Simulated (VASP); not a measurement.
# TiOs (R3m) in VASP: a series of runs, part 2 of 2

VASP 6.6.1.

## Step 3: Single point, PBEsol

Input file INCAR:

```
  ALGO = Normal
  EDIFF = 1E-6
  ENCUT = 600
  GGA = PS
  GGA_COMPAT = False
  ISIF = 2
  ISMEAR = 0
  LASPH = True
  LCHARG = False
  LREAL = False
  LWAVE = False
  NBANDS = 17
  NELM = 120
  PREC = Accurate
  SIGMA = 0.15
```

Input file KPOINTS:

```
k-points
0
Gamma
  6 6 6
```

Input file POSCAR:

```
TiOs
1.0
    3.0800000000      0.0000000000      0.0000000000
    0.0000000000      3.0800000000      0.0000000000
    0.0000000000      0.0000000000      3.0800000000
Ti Os
1 1
Direct
    0.4297057302      0.4297057302      0.4297057302
    0.0000000000      0.0000000000      0.0000000000
```

Potentials or basis: VASP PAW PBE potentials, release 64 (Ti_sv, Os).

Launch:

```bash
$ cat potpaw_PBE.64/Ti_sv/POTCAR potpaw_PBE.64/Os/POTCAR > POTCAR
$ mpirun -np 1 vasp_std > vasp.out
```

It took 59 s on 1 thread of Intel Xeon 8259CL, shared host; peak memory 0.14 GiB.

Results (log left out):

| Item | Value |
| --- | --- |
| Free energy | -21.4224 eV |
| Pressure | 8.4 GPa |
| Largest force | 3.558 eV/Å |
| Band gap on the k mesh | zero (bands 10 and 11 overlap by 0.59 eV) |

Forces on the atoms (eV/Å):
```
Ti   2.054  2.054  2.054
Os  -2.054 -2.054 -2.054
```

Stress tensor (GPa, compression positive):
```
8.41 5.66 5.66
5.66 8.41 5.66
5.66 5.66 8.41
```

Levels at points of the mesh, in eV from the Fermi level:
| k point | band 8 | band 9 | band 10 | band 11 | band 12 | band 13 |
| --- | --- | --- | --- | --- | --- | --- |
| (0.00, 0.00, 0.00) | -2.12 | -1.35 | -1.35 | 1.29 | 1.29 | 2.88 |
| (0.50, 0.00, 0.00) | -2.86 | -2.17 | -1.34 | 0.23 | 1.01 | 1.26 |
| (0.50, 0.50, 0.00) | -3.29 | -0.02 | 0.63 | 0.79 | 0.99 | 2.70 |
| (0.50, 0.50, 0.50) | -1.72 | -1.72 | -1.46 | 0.91 | 0.91 | 2.82 |

Caveat: the cell differs from its parent crystal (all Ti atoms moved +0.375 Å, as atom 1 towards its neighbour atom 2 (Os) at 2.667 Å); the cell stands under pressure; the PAW data sets were made with another functional, which shifts forces and pressure a little; spin-orbit coupling is left out, which moves the levels of the heavy elements.

## Step 4: Single point, PBEsol

Input file INCAR:

```
  ALGO = Normal
  EDIFF = 1E-6
  ENCUT = 600
  GGA = PS
  GGA_COMPAT = F
  ISIF = 2
  ISMEAR = 0
  LASPH = T
  LCHARG = F
  LREAL = F
  LWAVE = F
  NBANDS = 17
  NELM = 120
  PREC = Accurate
  SIGMA = 0.15
```

KPOINTS is that of step 3.

POSCAR, as its differences from that of step 3:

```diff
@@ -8,3 +8,3 @@
 Direct
-    0.4297057302      0.4297057302      0.4297057302
+    0.5468628465      0.5468628465      0.5468628465
     0.0000000000      0.0000000000      0.0000000000
```

Potentials or basis: VASP PAW PBE potentials, release 64 (Ti_sv, Os).

Launch:

```bash
$ cat potpaw_PBE.64/Ti_sv/POTCAR potpaw_PBE.64/Os/POTCAR > POTCAR
$ mpirun -np 1 vasp_std > vasp.out
```

OUTCAR:

```text
EDIFF = 1E-6
   ENCUT = 600
   GGA = PS
   ISIF = 2
   ISMEAR = 0
   LASPH = T
   LREAL = F
   NELM = 120
   PREC = Accurate

 ion  position               nearest neighbor table
   1  0.547  0.547  0.547-   2 2.42   2 2.59   2 2.59   2 2.59   2 2.76   2 2.76   2 2.76   2 2.92

   2  0.000  0.000  0.000-   1 2.42   1 2.59   1 2.59   1 2.59   1 2.76   1 2.76   1 2.76   1 2.92

  LATTYP: Found a simple cubic cell.
 ALAT       =     3.0800000000

  Lattice vectors:

[... 665 lines left out ...]

 [... further k-points ...]

------------------------ aborting loop because EDIFF is reached ----------------------------------------

  FORCE on cell =-STRESS in cart. coord.  units (eV):
  Direction    XX          YY          ZZ          XY          YZ          ZX
  --------------------------------------------------------------------------------------
  -------------------------------------------------------------------------------------
  Total        0.1414292      0.1414292      0.1414292      0.3639694      0.3639694      0.3639694
  in kB        7.7552801      7.7552801      7.7552801     19.9582909     19.9582909     19.9582909
  external PRESSURE =       7.7552801 kB  Pullay stress =       0.0000000 kB

 VOLUME and BASIS-vectors are now :
 -----------------------------------------------------------------------------
  energy-cutoff  :      600.00
  volume of cell :       29.22
      direct lattice vectors                 reciprocal lattice vectors
     3.080000000  0.000000000  0.000000000     0.324675325  0.000000000  0.000000000
     0.000000000  3.080000000  0.000000000     0.000000000  0.324675325  0.000000000
     0.000000000  0.000000000  3.080000000     0.000000000  0.000000000  0.324675325

 POSITION                                       TOTAL-FORCE (eV/Angst)
 -----------------------------------------------------------------------------------
      1.68434      1.68434      1.68434        -1.195860     -1.195860     -1.195860
      0.00000      0.00000      0.00000         1.195860      1.195860      1.195860
 -----------------------------------------------------------------------------------
    total drift:                               -0.000002     -0.000002     -0.000002

  FREE ENERGIE OF THE ION-ELECTRON SYSTEM (eV)
  ---------------------------------------------------
  free  energy   TOTEN  =       -21.7694259749 eV

  energy  without entropy=      -21.7651172730  energy(sigma->0) =      -21.76727162
```

stdout:

```text
POSCAR found type information on POSCAR TiOs
 POSCAR found :  2 types and       2 ions
 scaLAPACK will be used
 -----------------------------------------------------------------------------
|                                                                             |
|                                                                             |
|     You enforced a specific xc type in the INCAR file but a different       |
|     I HOPE YOU KNOW WHAT YOU ARE DOING!                                     |
|                                                                             |
 -----------------------------------------------------------------------------

 LDA part: xc-table for (Slater+PW92), standard interpolation
 POSCAR, INCAR and KPOINTS ok, starting setup
 FFT: planning ... GRIDC
 FFT: planning ... GRID_SOFT
 FFT: planning ... GRID
 WAVECAR not read
 entering main loop
```

Run time: 57 s. Hardware: 1 thread of Intel Xeon 8259CL, shared host; peak memory 0.14 GiB.

What came out:

```
Free energy            : -21.7694 eV
Pressure               : 0.8 GPa
Largest force          : 2.071 eV/Å
Band gap on the k mesh : zero (bands 10 and 11 overlap by 0.93 eV)
```

Forces in eV/Å, atoms in the order of the input:
```
Ti  -1.196 -1.196 -1.196
Os   1.196  1.196  1.196
```

Levels at points of the mesh, in eV from the Fermi level:
```csv
k point,band 8,band 9,band 10,band 11,band 12,band 13
"(0.00, 0.00, 0.00)",-1.72,-1.34,-1.34,1.55,1.55,3.29
"(0.50, 0.00, 0.00)",-2.39,-1.92,-0.87,-0.15,0.89,1.03
"(0.50, 0.50, 0.00)",-3.24,0.32,0.78,0.99,1.20,2.36
"(0.50, 0.50, 0.50)",-1.64,-1.64,-1.53,1.11,1.11,2.92
```

Caveat: the cell differs from its parent crystal (all Ti atoms moved -0.250 Å, as atom 1 towards its neighbour atom 2 (Os) at 2.667 Å); the PAW data sets were made with another functional, which shifts forces and pressure a little; spin-orbit coupling is left out, which moves the levels of the heavy elements.

## Step 5: The runs side by side

```csv
cell,gap on the mesh (eV),pressure (GPa),largest force (eV/Å)
"as given, atomic positions A",none,19.6,5.98
"as given, atomic positions B",none,8.4,3.56
"as given, atomic positions C",none,0.8,2.07
```

Alike in all rows: task single point; level PBEsol; potentials or basis VASP PAW PBE potentials, release 64 (Ti_sv, Os); no spin polarisation; k mesh 6 × 6 × 6; cutoff (eV) 600; smearing gaussian 0.15 eV.

Caveats: the PAW data sets were made with another functional, which shifts forces and pressure a little; spin-orbit coupling is left out, which moves the levels of the heavy elements; the cell stands under pressure (at least some runs).

Absolute energies hang on the potentials; compare differences alone.
